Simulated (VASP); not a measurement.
# GePt: molecular dynamics, part 2 of 3

How do the atoms of GePt move at these temperatures? The start is a cell from a database of measured crystal structures.

VASP 6.6.1; LDA; plane waves and PAW (Pt, Ge).

So far. Step 2 (Relax the host): The run ended after 9 ionic steps, 0.011 eV below its first step, once forces and stress met EDIFFG = -0.02.

## (3) Molecular dynamics

System of this step: GePt. It takes space group Pnma (No. 62, orthorhombic). The conventional cell has a = 5.703 Å, b = 3.674 Å, c = 6.080 Å, α = 90.00°, β = 90.00°, γ = 90.00°. Pt has 6 Ge at 2.47 to 2.64 Å nearest. Nearest to Ge lie 6 Pt at 2.47 to 2.64 Å. Farther neighbours are not listed.

Few k-points, a looser threshold and, at fixed cell, a modest cutoff make many steps affordable, at some cost in the accuracy of forces and more in that of pressure. The electronic smearing is set to the highest ionic temperature of the stage, and to no less than 300 K.

File INCAR:

```
SYSTEM = GePt
PREC = Normal
ENCUT = 220
EDIFF = 1E-04
NELM = 120
ISMEAR = -1
SIGMA = 0.1551
LREAL = Auto
ALGO = VeryFast
GGA = CA
NBANDS = 136
LASPH = .TRUE.
LWAVE = .FALSE.
LCHARG = .FALSE.
KPAR = 4
IBRION = 0
NSW = 150
POTIM = 2
TEBEG = 1800
TEEND = 1800
ISYM = 0
ISIF = 2
NELMIN = 4
MAXMIX = 40
NBLOCK = 1
RANDOM_SEED = 128277 0 0
NWRITE = 1
MDALGO = 1
ANDERSEN_PROB = 0
```

File POSCAR:

```
GePt
1.0
   -5.7026882759      3.6740278451      6.0801853390
    5.7026882759     -3.6740278451      6.0801853390
    5.7026882759      3.6740278451     -6.0801853390
Pt Ge
16 16
Direct
    0.7788982585      0.9038254422      0.8749271838
    0.2788982585      0.4038254422      0.8749271838
    0.2788982585      0.9038254422      0.3749271838
    0.7788982585      0.4038254422      0.3749271838
    0.2788982585      0.4039710747      0.3750728163
    0.7788982585      0.9039710747      0.3750728163
    0.7788982585      0.4039710747      0.8750728163
    0.2788982585      0.9039710747      0.8750728163
    0.7211017416      0.5960289253      0.6249271838
    0.2211017416      0.0960289253      0.6249271838
    0.2211017416      0.5960289253      0.1249271838
    0.7211017416      0.0960289253      0.1249271838
    0.2211017416      0.0961745578      0.1250728162
    0.7211017416      0.5961745578      0.1250728162
    0.7211017416      0.0961745578      0.6250728163
    0.2211017416      0.5961745578      0.6250728163
    0.5812616428      0.6133633862      0.7821017435
    0.0812616428      0.1133633862      0.7821017435
    0.0812616428      0.6133633862      0.2821017435
    0.5812616428      0.1133633862      0.2821017435
    0.5812616427      0.7991598993      0.4678982566
    0.0812616428      0.2991598993      0.4678982566
    0.0812616427      0.7991598993      0.9678982566
    0.5812616428      0.2991598993      0.9678982566
    0.4187383572      0.2008401007      0.5321017435
    0.9187383572      0.7008401007      0.5321017435
    0.9187383572      0.2008401007      0.0321017435
    0.4187383573      0.7008401007      0.0321017435
    0.4187383573      0.3866366138      0.2178982566
    0.9187383572      0.8866366138      0.2178982566
    0.9187383572      0.3866366138      0.7178982566
    0.4187383573      0.8866366138      0.7178982566
```

File KPOINTS:

```
Automatic mesh
0
Gamma
2 2 2
0 0 0
```

The projector-augmented-wave data sets are Pt and Ge (LDA family, release 64).

The run is started by

```bash
> mpirun -np 4 vasp_std
```

Output:

```text
[banner, memory and clock lines left out]
running    4 mpi-ranks, on    1 nodes
 distrk:  each k-point on    1 cores,    4 groups
 distr:  one band on    1 cores,    1 groups

 POSCAR found type information on POSCAR PtGe
 POSCAR found :  2 types and      32 ions
 LDA part: xc-table for (Slater(with rela. corr.)+CA(PZ))
 , standard interpolation
 POSCAR, INCAR and KPOINTS ok, starting setup
 FFT: planning ... GRIDC
 FFT: planning ... GRID_SOFT
 FFT: planning ... GRID
 WAVECAR not read
 prediction of wavefunctions initialized - no I/O
 entering main loop
       N       E                     dE             d eps       ncg     rms          rms(c)
RMM:   1     0.144868311694E+04    0.14487E+04   -0.47030E+04  1088   0.642E+02
RMM:   2     0.243414868523E+03   -0.12053E+04   -0.12170E+04  1088   0.192E+02
RMM:   3    -0.632246546603E+02   -0.30664E+03   -0.31254E+03  1088   0.892E+01
RMM:   4    -0.162908426185E+03   -0.99684E+02   -0.85795E+02  1088   0.530E+01
RMM:   5    -0.199961090924E+03   -0.37053E+02   -0.32524E+02  1088   0.288E+01
RMM:   6    -0.215457533004E+03   -0.15496E+02   -0.13528E+02  1088   0.193E+01
RMM:   7    -0.221924152607E+03   -0.64666E+01   -0.60040E+01  1088   0.115E+01
RMM:   8    -0.225013668279E+03   -0.30895E+01   -0.28121E+01  1088   0.800E+00
RMM:   9    -0.227725577282E+03   -0.27119E+01   -0.26237E+01  2593   0.494E+00
RMM:  10    -0.228025174819E+03   -0.29960E+00   -0.27654E+00  2568   0.132E+00
RMM:  11    -0.228066355730E+03   -0.41181E-01   -0.30734E-01  2533   0.488E-01
RMM:  12    -0.228073931932E+03   -0.75762E-02   -0.69722E-02  2454   0.195E-01    0.441E+01
RMM:  13    -0.220492923832E+03    0.75810E+01   -0.42564E+01  4073   0.143E+01    0.192E+01
RMM:  14    -0.219319926140E+03    0.11730E+01   -0.38019E+00  3678   0.354E+00    0.101E+01
RMM:  15    -0.218990859799E+03    0.32907E+00   -0.54665E-01  2808   0.190E+00    0.110E+00
RMM:  16    -0.218988092396E+03    0.27674E-02   -0.26812E-02  2329   0.301E-01    0.413E-01
RMM:  17    -0.218987612357E+03    0.48004E-03   -0.69709E-03  2243   0.197E-01    0.108E-01
RMM:  18    -0.218987640324E+03   -0.27967E-04   -0.16431E-03  2293   0.717E-02    0.410E-02
RMM:  19    -0.218987654429E+03   -0.14105E-04   -0.28845E-04  1448   0.299E-02
      1 T=  1800. E= -.21177549E+03 F= -.21898765E+03 E0= -.21855023E+03  EK= 0.72122E+01 SP= 0.00E+00 SK= 0.00E+00
 bond charge predicted
       N       E                     dE             d eps       ncg     rms          rms(c)
RMM:   1    -0.218865015111E+03    0.12263E+00   -0.84559E+00  2176   0.638E+00    0.606E-01
RMM:   2    -0.218942909159E+03   -0.77894E-01   -0.78916E-01  2176   0.264E+00    0.352E-01
RMM:   3    -0.218956168853E+03   -0.13260E-01   -0.13774E-01  2201   0.836E-01    0.246E-01
RMM:   4    -0.218958774947E+03   -0.26061E-02   -0.30161E-02  2259   0.446E-01    0.228E-01
RMM:   5    -0.218958758124E+03    0.16823E-04   -0.61138E-03  2264   0.173E-01    0.790E-02
RMM:   6    -0.218958913975E+03   -0.15585E-03   -0.16753E-03  2336   0.884E-02    0.547E-02
RMM:   7    -0.218958896096E+03    0.17879E-04   -0.38105E-04  1465   0.378E-02
      2 T=  1793. E= -.21177598E+03 F= -.21895890E+03 E0= -.21852037E+03  EK= 0.71829E+01 SP= 0.00E+00 SK= 0.00E+00
[... from here on, the cycles between the ionic steps are left out ...]
      3 T=  1772. E= -.21177683E+03 F= -.21887629E+03 E0= -.21843652E+03  EK= 0.70995E+01 SP= 0.00E+00 SK= 0.00E+00
      5 T=  1692. E= -.21177622E+03 F= -.21855659E+03 E0= -.21811386E+03  EK= 0.67804E+01 SP= 0.00E+00 SK= 0.00E+00
      7 T=  1568. E= -.21177557E+03 F= -.21805767E+03 E0= -.21761148E+03  EK= 0.62821E+01 SP= 0.00E+00 SK= 0.00E+00
      9 T=  1410. E= -.21177480E+03 F= -.21742547E+03 E0= -.21697564E+03  EK= 0.56507E+01 SP= 0.00E+00 SK= 0.00E+00
     11 T=  1234. E= -.21177390E+03 F= -.21671726E+03 E0= -.21626385E+03  EK= 0.49434E+01 SP= 0.00E+00 SK= 0.00E+00
     13 T=  1055. E= -.21177304E+03 F= -.21599878E+03 E0= -.21554208E+03  EK= 0.42257E+01 SP= 0.00E+00 SK= 0.00E+00
     15 T=   890. E= -.21177218E+03 F= -.21533776E+03 E0= -.21487824E+03  EK= 0.35656E+01 SP= 0.00E+00 SK= 0.00E+00
     17 T=   754. E= -.21177162E+03 F= -.21479352E+03 E0= -.21433176E+03  EK= 0.30219E+01 SP= 0.00E+00 SK= 0.00E+00
     19 T=   658. E= -.21177137E+03 F= -.21440739E+03 E0= -.21394406E+03  EK= 0.26360E+01 SP= 0.00E+00 SK= 0.00E+00
     21 T=   605. E= -.21177156E+03 F= -.21419588E+03 E0= -.21373165E+03  EK= 0.24243E+01 SP= 0.00E+00 SK= 0.00E+00
     23 T=   593. E= -.21177211E+03 F= -.21414974E+03 E0= -.21368523E+03  EK= 0.23776E+01 SP= 0.00E+00 SK= 0.00E+00
     25 T=   615. E= -.21177288E+03 F= -.21423734E+03 E0= -.21377306E+03  EK= 0.24645E+01 SP= 0.00E+00 SK= 0.00E+00
     27 T=   659. E= -.21177372E+03 F= -.21441307E+03 E0= -.21394942E+03  EK= 0.26393E+01 SP= 0.00E+00 SK= 0.00E+00
     29 T=   712. E= -.21177437E+03 F= -.21462828E+03 E0= -.21416553E+03  EK= 0.28539E+01 SP= 0.00E+00 SK= 0.00E+00
     31 T=   765. E= -.21177495E+03 F= -.21483979E+03 E0= -.21437811E+03  EK= 0.30648E+01 SP= 0.00E+00 SK= 0.00E+00
     33 T=   808. E= -.21177529E+03 F= -.21501362E+03 E0= -.21455309E+03  EK= 0.32383E+01 SP= 0.00E+00 SK= 0.00E+00
     35 T=   837. E= -.21177521E+03 F= -.21512871E+03 E0= -.21466940E+03  EK= 0.33535E+01 SP= 0.00E+00 SK= 0.00E+00
     37 T=   849. E= -.21177525E+03 F= -.21517754E+03 E0= -.21471950E+03  EK= 0.34023E+01 SP= 0.00E+00 SK= 0.00E+00
     39 T=   845. E= -.21177505E+03 F= -.21516157E+03 E0= -.21470486E+03  EK= 0.33865E+01 SP= 0.00E+00 SK= 0.00E+00
     41 T=   827. E= -.21177502E+03 F= -.21508964E+03 E0= -.21463431E+03  EK= 0.33146E+01 SP= 0.00E+00 SK= 0.00E+00
     43 T=   799. E= -.21177468E+03 F= -.21497514E+03 E0= -.21452122E+03  EK= 0.32005E+01 SP= 0.00E+00 SK= 0.00E+00
     45 T=   764. E= -.21177461E+03 F= -.21483528E+03 E0= -.21438279E+03  EK= 0.30607E+01 SP= 0.00E+00 SK= 0.00E+00
     47 T=   727. E= -.21177433E+03 F= -.21468671E+03 E0= -.21423562E+03  EK= 0.29124E+01 SP= 0.00E+00 SK= 0.00E+00
     49 T=   692. E= -.21177419E+03 F= -.21454676E+03 E0= -.21409703E+03  EK= 0.27726E+01 SP= 0.00E+00 SK= 0.00E+00
     51 T=   663. E= -.21177399E+03 F= -.21443053E+03 E0= -.21398209E+03  EK= 0.26565E+01 SP= 0.00E+00 SK= 0.00E+00
     53 T=   643. E= -.21177383E+03 F= -.21435202E+03 E0= -.21390482E+03  EK= 0.25782E+01 SP= 0.00E+00 SK= 0.00E+00
     55 T=   635. E= -.21177371E+03 F= -.21431917E+03 E0= -.21387313E+03  EK= 0.25455E+01 SP= 0.00E+00 SK= 0.00E+00
     57 T=   639. E= -.21177381E+03 F= -.21433296E+03 E0= -.21388801E+03  EK= 0.25592E+01 SP= 0.00E+00 SK= 0.00E+00
     59 T=   652. E= -.21177411E+03 F= -.21438812E+03 E0= -.21394416E+03  EK= 0.26140E+01 SP= 0.00E+00 SK= 0.00E+00
     61 T=   673. E= -.21177434E+03 F= -.21447157E+03 E0= -.21402846E+03  EK= 0.26972E+01 SP= 0.00E+00 SK= 0.00E+00
     63 T=   697. E= -.21177462E+03 F= -.21456616E+03 E0= -.21412371E+03  EK= 0.27915E+01 SP= 0.00E+00 SK= 0.00E+00
     65 T=   718. E= -.21177490E+03 F= -.21465281E+03 E0= -.21421082E+03  EK= 0.28779E+01 SP= 0.00E+00 SK= 0.00E+00
     67 T=   734. E= -.21177527E+03 F= -.21471562E+03 E0= -.21427384E+03  EK= 0.29404E+01 SP= 0.00E+00 SK= 0.00E+00
     69 T=   741. E= -.21177536E+03 F= -.21474441E+03 E0= -.21430263E+03  EK= 0.29690E+01 SP= 0.00E+00 SK= 0.00E+00
     71 T=   739. E= -.21177529E+03 F= -.21473692E+03 E0= -.21429498E+03  EK= 0.29616E+01 SP= 0.00E+00 SK= 0.00E+00
     73 T=   730. E= -.21177507E+03 F= -.21470013E+03 E0= -.21425794E+03  EK= 0.29251E+01 SP= 0.00E+00 SK= 0.00E+00
     75 T=   716. E= -.21177491E+03 F= -.21464541E+03 E0= -.21420299E+03  EK= 0.28705E+01 SP= 0.00E+00 SK= 0.00E+00
     77 T=   703. E= -.21177455E+03 F= -.21458956E+03 E0= -.21414700E+03  EK= 0.28150E+01 SP= 0.00E+00 SK= 0.00E+00
     79 T=   693. E= -.21177421E+03 F= -.21454933E+03 E0= -.21410681E+03  EK= 0.27751E+01 SP= 0.00E+00 SK= 0.00E+00
     81 T=   690. E= -.21177413E+03 F= -.21454052E+03 E0= -.21409827E+03  EK= 0.27664E+01 SP= 0.00E+00 SK= 0.00E+00
     83 T=   699. E= -.21177401E+03 F= -.21457595E+03 E0= -.21413421E+03  EK= 0.28019E+01 SP= 0.00E+00 SK= 0.00E+00
     85 T=   721. E= -.21177419E+03 F= -.21466467E+03 E0= -.21422369E+03  EK= 0.28905E+01 SP= 0.00E+00 SK= 0.00E+00
     87 T=   757. E= -.21177426E+03 F= -.21480876E+03 E0= -.21436869E+03  EK= 0.30345E+01 SP= 0.00E+00 SK= 0.00E+00
     89 T=   806. E= -.21177450E+03 F= -.21500336E+03 E0= -.21456424E+03  EK= 0.32289E+01 SP= 0.00E+00 SK= 0.00E+00
     91 T=   864. E= -.21177502E+03 F= -.21523751E+03 E0= -.21479919E+03  EK= 0.34625E+01 SP= 0.00E+00 SK= 0.00E+00
     93 T=   928. E= -.21177535E+03 F= -.21549442E+03 E0= -.21505660E+03  EK= 0.37191E+01 SP= 0.00E+00 SK= 0.00E+00
     95 T=   992. E= -.21177576E+03 F= -.21575195E+03 E0= -.21531416E+03  EK= 0.39762E+01 SP= 0.00E+00 SK= 0.00E+00
     97 T=  1051. E= -.21177604E+03 F= -.21598591E+03 E0= -.21554765E+03  EK= 0.42099E+01 SP= 0.00E+00 SK= 0.00E+00
     99 T=  1097. E= -.21177631E+03 F= -.21617308E+03 E0= -.21573390E+03  EK= 0.43968E+01 SP= 0.00E+00 SK= 0.00E+00
    101 T=  1128. E= -.21177620E+03 F= -.21629817E+03 E0= -.21585774E+03  EK= 0.45220E+01 SP= 0.00E+00 SK= 0.00E+00
    103 T=  1143. E= -.21177605E+03 F= -.21635653E+03 E0= -.21591466E+03  EK= 0.45805E+01 SP= 0.00E+00 SK= 0.00E+00
    105 T=  1143. E= -.21177566E+03 F= -.21635548E+03 E0= -.21591210E+03  EK= 0.45798E+01 SP= 0.00E+00 SK= 0.00E+00
    107 T=  1133. E= -.21177509E+03 F= -.21631522E+03 E0= -.21587030E+03  EK= 0.45401E+01 SP= 0.00E+00 SK= 0.00E+00
    109 T=  1120. E= -.21177482E+03 F= -.21626129E+03 E0= -.21581475E+03  EK= 0.44865E+01 SP= 0.00E+00 SK= 0.00E+00
    111 T=  1108. E= -.21177492E+03 F= -.21621515E+03 E0= -.21576685E+03  EK= 0.44402E+01 SP= 0.00E+00 SK= 0.00E+00
    113 T=  1101. E= -.21177501E+03 F= -.21618576E+03 E0= -.21573549E+03  EK= 0.44107E+01 SP= 0.00E+00 SK= 0.00E+00
    115 T=  1097. E= -.21177530E+03 F= -.21617183E+03 E0= -.21571940E+03  EK= 0.43965E+01 SP= 0.00E+00 SK= 0.00E+00
    117 T=  1095. E= -.21177570E+03 F= -.21616158E+03 E0= -.21570682E+03  EK= 0.43859E+01 SP= 0.00E+00 SK= 0.00E+00
    119 T=  1089. E= -.21177603E+03 F= -.21614008E+03 E0= -.21568288E+03  EK= 0.43641E+01 SP= 0.00E+00 SK= 0.00E+00
    121 T=  1077. E= -.21177615E+03 F= -.21609318E+03 E0= -.21563348E+03  EK= 0.43170E+01 SP= 0.00E+00 SK= 0.00E+00
    123 T=  1057. E= -.21177623E+03 F= -.21601285E+03 E0= -.21555063E+03  EK= 0.42366E+01 SP= 0.00E+00 SK= 0.00E+00
    125 T=  1027. E= -.21177601E+03 F= -.21589312E+03 E0= -.21542839E+03  EK= 0.41171E+01 SP= 0.00E+00 SK= 0.00E+00
    127 T=   988. E= -.21177616E+03 F= -.21573674E+03 E0= -.21526957E+03  EK= 0.39606E+01 SP= 0.00E+00 SK= 0.00E+00
    129 T=   942. E= -.21177597E+03 F= -.21555007E+03 E0= -.21508058E+03  EK= 0.37741E+01 SP= 0.00E+00 SK= 0.00E+00
    131 T=   891. E= -.21177574E+03 F= -.21534636E+03 E0= -.21487473E+03  EK= 0.35706E+01 SP= 0.00E+00 SK= 0.00E+00
    133 T=   840. E= -.21177561E+03 F= -.21514081E+03 E0= -.21466732E+03  EK= 0.33652E+01 SP= 0.00E+00 SK= 0.00E+00
    135 T=   792. E= -.21177556E+03 F= -.21494809E+03 E0= -.21447310E+03  EK= 0.31725E+01 SP= 0.00E+00 SK= 0.00E+00
    137 T=   751. E= -.21177533E+03 F= -.21478329E+03 E0= -.21430727E+03  EK= 0.30080E+01 SP= 0.00E+00 SK= 0.00E+00
    139 T=   720. E= -.21177525E+03 F= -.21466046E+03 E0= -.21418390E+03  EK= 0.28852E+01 SP= 0.00E+00 SK= 0.00E+00
    141 T=   703. E= -.21177505E+03 F= -.21459111E+03 E0= -.21411457E+03  EK= 0.28161E+01 SP= 0.00E+00 SK= 0.00E+00
    143 T=   701. E= -.21177497E+03 F= -.21458322E+03 E0= -.21410724E+03  EK= 0.28082E+01 SP= 0.00E+00 SK= 0.00E+00
    145 T=   715. E= -.21177508E+03 F= -.21463829E+03 E0= -.21416338E+03  EK= 0.28632E+01 SP= 0.00E+00 SK= 0.00E+00
    147 T=   743. E= -.21177556E+03 F= -.21475148E+03 E0= -.21427810E+03  EK= 0.29759E+01 SP= 0.00E+00 SK= 0.00E+00
    149 T=   783. E= -.21177593E+03 F= -.21491298E+03 E0= -.21444146E+03  EK= 0.31370E+01 SP= 0.00E+00 SK= 0.00E+00
Information: wavefunction orthogonal band  129  0.8748
Information: wavefunction orthogonal band  131  0.8503
 bond charge predicted
 prediction of wavefunctions
       N       E                     dE             d eps       ncg     rms          rms(c)
RMM:   1    -0.215007826526E+03   -0.94857E-01   -0.19022E-02  2449   0.163E-01    0.700E-03
RMM:   2    -0.215008022480E+03   -0.19595E-03   -0.19930E-03  2089   0.729E-02    0.296E-03
RMM:   3    -0.215008065191E+03   -0.42712E-04   -0.41414E-04  1548   0.289E-02    0.171E-03
RMM:   4    -0.215008072306E+03   -0.71144E-05   -0.70652E-05  1108   0.136E-02
    150 T=   807. E= -.21177611E+03 F= -.21500807E+03 E0= -.21453758E+03  EK= 0.32320E+01 SP= 0.00E+00 SK= 0.00E+00
Information: wavefunction orthogonal band  134  0.8746
Information: wavefunction orthogonal band  134  0.8915
 bond charge predicted
 prediction of wavefunctions
 wavefunctions rotated
```

The job ended after 54 min (4 MPI ranks of Intel Xeon Platinum 8488C (Sapphire Rapids), shared host; peak memory 1.6 GiB).

(Part 2 of 3 ends here.)

[Lines on the potential files, build, host, timing and source positions are cut from VASP's logs without a mark.]

[Logs are printed without paths, hosts, clocks, repeated set-up lines and the standing remarks that a program may print on its own settings, such as how far it seeks lower states.]

[Hosts, paths, dates, database ids (printed as entryN), source tags and the programs' standing remarks are cut or masked in the printed files.]

[Runs that stopped without an error message from VASP are left out.]
